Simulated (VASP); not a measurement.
# LiIn (Fd-3m) in VASP: settings compared

LiIn is run at these levels: LDA, BLYP, PBEsol; tasks: single point.

Everything below comes from runs of VASP 6.6.1. Logs are shortened: lines on timing, memory, paths and dates and some standing lists are left out, and cuts for length are marked.

## 1. The cell of the first run

Symmetry: Fd-3m, No. 227, cubic system. The conventional cell has a = 6.786 Å, b = 6.786 Å, c = 6.786 Å, α = 90.00°, β = 90.00°, γ = 90.00°. Within 3.9 Å of Li (site symmetry -43m) lie 4 Li at 2.94 Å and 10 In at 2.94 to 3.39 Å. Within 3.9 Å of In (site symmetry -43m) lie 10 Li at 2.94 to 3.39 Å and 4 In at 2.94 Å.

## 2. Single point, LDA

File INCAR:

```
PREC = Accurate ; ENCUT = 520
EDIFF = 1E-6 ; ISMEAR = 1
SIGMA = 0.05 ; LREAL = F
LASPH = T ; NELM = 80
ALGO = Normal ; ISIF = 2
LWAVE = F ; LCHARG = F
GGA = CA ; NBANDS = 24
```

File KPOINTS:

```
Automatic mesh
0
Gamma
  7 7 7
```

File POSCAR:

```
LiIn
1.0
    0.0000000000      3.3930000000      3.3930000000
    3.3930000000      0.0000000000      3.3930000000
    3.3930000000      3.3930000000      0.0000000000
Li In
2 2
Direct
    0.5000000000      0.5000000000      0.5000000000
    0.7500000000      0.7500000000      0.7500000000
    0.0000000000      0.0000000000      0.0000000000
    0.2500000000      0.2500000000      0.2500000000
```

Potentials or basis: VASP PAW LDA potentials, release 64 (Li_sv, In_d).

The run is started by

```sh
> cat potpaw_LDA.64/Li_sv/POTCAR potpaw_LDA.64/In_d/POTCAR > POTCAR
> mpirun -np 1 vasp_std > vasp.out
```

OUTCAR:

```text
PREC = Accurate
   ENCUT = 520
   EDIFF = 1E-6
   ISMEAR = 1
   LREAL = F
   LASPH = T
   NELM = 80
   ISIF = 2
   GGA = CA

 ion  position               nearest neighbor table
   1  0.500  0.500  0.500-   4 2.94   4 2.94   4 2.94   4 2.94
   2  0.750  0.750  0.750-   3 2.94   3 2.94   3 2.94   3 2.94
   3  0.000  0.000  0.000-   2 2.94   2 2.94   2 2.94   2 2.94   4 2.94   4 2.94   4 2.94   4 2.94

   4  0.250  0.250  0.250-   3 2.94   3 2.94   3 2.94   1 2.94   3 2.94   1 2.94   1 2.94   1 2.94

  LATTYP: Found a face centered cubic cell.
 ALAT       =     6.7860000000

  Lattice vectors:

 A1 = (   0.0000000000,   3.3930000000,   3.3930000000)
 A2 = (   3.3930000000,   0.0000000000,   3.3930000000)
 A3 = (   3.3930000000,   3.3930000000,   0.0000000000)

Analysis of symmetry for initial positions (statically):
=====================================================================
 Subroutine PRICEL returns:
 Original cell was already a primitive cell.

 Routine SETGRP: Setting up the symmetry group for a
 face centered cubic supercell.

 Subroutine GETGRP returns: Found 48 space group operations
 (whereof 24 operations were pure point group operations)
 out of a pool of 48 trial point group operations.

The static configuration has the point symmetry T_d .
 The point group associated with its full space group is O_h .

Analysis of symmetry for dynamics (positions and initial velocities):
=====================================================================
 Subroutine PRICEL returns:
 Original cell was already a primitive cell.

 Routine SETGRP: Setting up the symmetry group for a
 face centered cubic supercell.

 Subroutine GETGRP returns: Found 48 space group operations
 (whereof 24 operations were pure point group operations)
 out of a pool of 48 trial point group operations.

The dynamic configuration has the point symmetry T_d .
 The point group associated with its full space group is O_h .

 Subroutine INISYM returns: Found 48 space group operations
 (whereof 24 operations are pure point group operations),
 and found     1 'primitive' translations

----------------------------------------------------------------------------------------

                                     Primitive cell

  volume of cell :      78.1235

  direct lattice vectors                    reciprocal lattice vectors
     0.000000000  3.393000000  3.393000000    -0.147362216  0.147362216  0.147362216
     3.393000000  0.000000000  3.393000000     0.147362216 -0.147362216  0.147362216
     3.393000000  3.393000000  0.000000000     0.147362216  0.147362216 -0.147362216

  length of vectors
     4.798426617  4.798426617  4.798426617     0.255238846  0.255238846  0.255238846

  position of ions in fractional coordinates (direct lattice)
     0.500000000  0.500000000  0.500000000
     0.750000000  0.750000000  0.750000000
     0.000000000  0.000000000  0.000000000
     0.250000000  0.250000000  0.250000000

  ion indices of the primitive-cell ions
   primitive index   ion index
                 1           1
                 2           2
                 3           3
                 4           4

----------------------------------------------------------------------------------------

 KPOINTS: Automatic mesh

Automatic generation of k-mesh.
 Grid dimensions read from file:
 generate k-points for:    7    7    7

 Generating k-lattice:

  Cartesian coordinates                     Fractional coordinates (reciprocal lattice)
    -0.021051745  0.021051745  0.021051745     0.142857143  0.000000000  0.000000000
     0.021051745 -0.021051745  0.021051745     0.000000000  0.142857143  0.000000000
     0.021051745  0.021051745 -0.021051745     0.000000000  0.000000000  0.142857143

  Length of vectors
     0.036462692  0.036462692  0.036462692

  Shift w.r.t. Gamma in fractional coordinates (k-lattice)
     0.000000000  0.000000000  0.000000000

 Subroutine IBZKPT returns following result:
 ===========================================

 Found     20 irreducible k-points:

 Following reciprocal coordinates:
            Coordinates               Weight
  0.000000  0.000000  0.000000      1.000000
  0.142857  0.000000  0.000000      8.000000
  0.285714  0.000000  0.000000      8.000000
  0.428571  0.000000  0.000000      8.000000
  0.142857  0.142857  0.000000      6.000000
  0.285714  0.142857  0.000000     24.000000
[... 12 lines left out ...]
 -0.428571  0.428571  0.142857     24.000000
 -0.285714  0.428571  0.142857     24.000000
   k-points           NKPTS =     20   k-points in BZ     NKDIM =     20   number of bands    NBANDS=     24
   number of dos      NEDOS =    301   number of ions     NIONS =      4
   total plane-waves  NPLWV =  46656
   dimension x,y,z NGX =    36 NGY =   36 NGZ =   36
   dimension x,y,z NGXF=    72 NGYF=   72 NGZF=   72
   ions per type =               2   2
   NGX,Y,Z   is equivalent  to a cutoff of  12.47, 12.47, 12.47 a.u.
   NGXF,Y,Z  is equivalent  to a cutoff of  24.95, 24.95, 24.95 a.u.
 SYSTEM =  unknown system
   PREC   = accura    normal or accurate (medium, high low for compatibility)
   ISTART =      0    job   : 0-new  1-cont  2-samecut
   ICHARG =      2    charge: 1-file 2-atom 10-const
   ISPIN  =      1    spin polarized calculation?
   LNONCOLLINEAR =      F non collinear calculations
   LSORBIT =      F    spin-orbit coupling
   LASPH  =      T    aspherical Exc in radial PAW
   ENCUT  =  520.0 eV  38.22 Ry    6.18 a.u.   8.92  8.92  8.92*2*pi/ulx,y,z
   NELM   =     80;   NELMIN=  2; NELMDL= -5     # of ELM steps
   EDIFF  = 0.1E-05   stopping-criterion for ELM
   LREAL  =      F    real-space projection
   EDIFFG = 0.1E-04   stopping-criterion for IOM
   NSW    =      0    number of steps for IOM
   IBRION =     -1    ionic relax: 0-MD 1-quasi-New 2-CG
   NFREE  =      0    steps in history (QN), initial steepest desc. (CG)
   ISIF   =      2    stress and relaxation
   ISYM   =      2    0-nonsym 1-usesym 2-fastsym
   POTIM  = 0.5000    time-step for ionic-motion
   TEBEG  =    0.0;   TEEND  =   0.0 temperature during run
   PSTRESS=    0.0 pullay stress
   NELECT =      32.0000    total number of electrons
   NUPDOWN=      -1.0000    fix difference up-down
   EMIN   =  10.00;   EMAX   =-10.00  energy-range for DOS
   EFERMI =   0.00;   METHOD = LEGACY
   ISMEAR =     1;   SIGMA  =   0.05  broadening in eV -4-tet -1-fermi 0-gaus
   EFERMI_NEDOS =   21; number of points for ismear=-14 and -15
   IALGO  =     38    algorithm
   IMIX   =      4    mixing-type and parameters
     AMIX     =   0.40;   BMIX     =  1.00
     AMIX_MAG =   1.60;   BMIX_MAG =  1.00
  volume/ion in A,a.u.               =      19.53       131.80
  Fermi-wavevector in a.u.,A,eV,Ry     =   1.215806  2.297540 20.111919  1.478184
  Thomas-Fermi vector in A             =   2.351181
   LORBIT       =      0    0 simple, 1 ext, 2 COOP (PROOUT), +10 PAW based schemes
   GGA     = CA    functional components
   LHFCALC =     F    Hartree Fock is set to
   AEXX    =    0.0000 exact exchange contribution
   IVDW    =     0    specifies the selected vdW correction
   LEPSILON=     F    determine dielectric tensor
   LRPA    =     F    only Hartree local field effects (RPA)
 non-spin polarized calculation
 Methfessel and Paxton  Order N= 1 SIGMA  =   0.05
  energy-cutoff  :      520.00
  volume of cell :       78.12
 maximum number of plane-waves:      2126
   NGX = 17   NGY = 17   NGZ = 17

 number of electron      31.9999985 magnetization

 Free energy of the ion-electron system (eV)
  ---------------------------------------------------
  ext. energy  EPLUGINS =         0.00000000
  ---------------------------------------------------
  free energy    TOTEN  =       -11.86229721 eV

  energy without entropy =      -11.86164576  energy(sigma->0) =      -11.86208006

 E-fermi :   6.3283     XC(G=0):  -9.7321

 val. band max:        6.3050300060   @ k =   0.1429   0.0000   0.0000
 cond. band min:       6.3390091140   @ k =  -0.4286   0.4286   0.0000
 fundamental gap:      0.0339791080
 Fermi energy:         6.3283493844

 k-point     1 :       0.0000    0.0000    0.0000
  band No.  band energies     occupation
      1     -40.2895      2.00000
      2     -40.2683      2.00000
      3      -8.8994      2.00000
      4      -8.8994      2.00000
      5      -8.8994      2.00000
      6      -8.8480      2.00000
[... 16 lines left out ...]
     23       9.6521      0.00000
     24      10.1747      0.00000

 k-point     2 :       0.1429    0.0000    0.0000
  band No.  band energies     occupation
      1     -40.2888      2.00000
      2     -40.2691      2.00000
      3      -8.9199      2.00000
      4      -8.9199      2.00000
      5      -8.8947      2.00000
      6      -8.8193      2.00000
[... 16 lines left out ...]
     23       9.8171      0.00000
     24      11.0395      0.00000

 k-point     3 :       0.2857    0.0000    0.0000
  band No.  band energies     occupation
      1     -40.2867      2.00000
      2     -40.2711      2.00000
      3      -8.9371      2.00000
      4      -8.9371      2.00000
      5      -8.8849      2.00000
      6      -8.7878      2.00000
[... 16 lines left out ...]
     23      11.1261      0.00000
     24      13.7013      0.00000
[... 406 lines left out ...]
 k-point    19 :      -0.4286    0.4286    0.1429
  band No.  band energies     occupation
      1     -40.2810      2.00000
      2     -40.2768      2.00000
      3      -8.9731      2.00000
      4      -8.9729      2.00000
      5      -8.8217      2.00000
      6      -8.7408      2.00000
[... 16 lines left out ...]
     23      13.7255      0.00000
     24      14.3237      0.00000

 k-point    20 :      -0.2857    0.4286    0.1429
  band No.  band energies     occupation
      1     -40.2804      2.00000
      2     -40.2775      2.00000
      3      -8.9903      2.00000
      4      -8.9739      2.00000
      5      -8.7924      2.00000
      6      -8.7066      2.00000
[... 16 lines left out ...]
     23      13.0913      0.00000
     24      14.8120      0.00000

------------------------ aborting loop because EDIFF is reached ----------------------------------------

  FORCE on cell =-STRESS in cart. coord.  units (eV):
  Direction    XX          YY          ZZ          XY          YZ          ZX
  --------------------------------------------------------------------------------------
  -------------------------------------------------------------------------------------
  Total       -0.9756254     -0.9756254     -0.9756254     -0.0000000      0.0000000     -0.0000000
  in kB      -20.0083889    -20.0083889    -20.0083889     -0.0000000      0.0000000     -0.0000000
  external PRESSURE =     -20.0083889 kB  Pullay stress =       0.0000000 kB

 VOLUME and BASIS-vectors are now :
 -----------------------------------------------------------------------------
  energy-cutoff  :      520.00
  volume of cell :       78.12
      direct lattice vectors                 reciprocal lattice vectors
     0.000000000  3.393000000  3.393000000    -0.147362216  0.147362216  0.147362216
     3.393000000  0.000000000  3.393000000     0.147362216 -0.147362216  0.147362216
     3.393000000  3.393000000  0.000000000     0.147362216  0.147362216 -0.147362216

 POSITION                                       TOTAL-FORCE (eV/Angst)
 -----------------------------------------------------------------------------------
      3.39300      3.39300      3.39300        -0.000000      0.000000     -0.000000
      5.08950      5.08950      5.08950        -0.000000      0.000000     -0.000000
      0.00000      0.00000      0.00000         0.000000      0.000000      0.000000
      1.69650      1.69650      1.69650        -0.000000     -0.000000     -0.000000
 -----------------------------------------------------------------------------------
    total drift:                                0.000000      0.000000      0.000000

  FREE ENERGIE OF THE ION-ELECTRON SYSTEM (eV)
  ---------------------------------------------------
  free  energy   TOTEN  =       -11.8622972093 eV

  energy  without entropy=      -11.8616457583  energy(sigma->0) =      -11.86208006
```

Wall time 30 s (1 thread of AMD EPYC 7R13 (Zen 3), shared host); peak memory 0.15 GiB.

What came out:

```yaml
Free_energy: -11.8623 eV
Band_gap_on_the_k_mesh: zero (bands 16 and 17 overlap by 0.70 eV)
```

Caveat: the cutoff is under 1.25 times the usual one of these potentials, so pressure, stress and relaxed cells hold a basis-set (Pulay) error; spin-orbit coupling is left out, which moves the levels of the heavy elements.

[end of part 1 of 2]
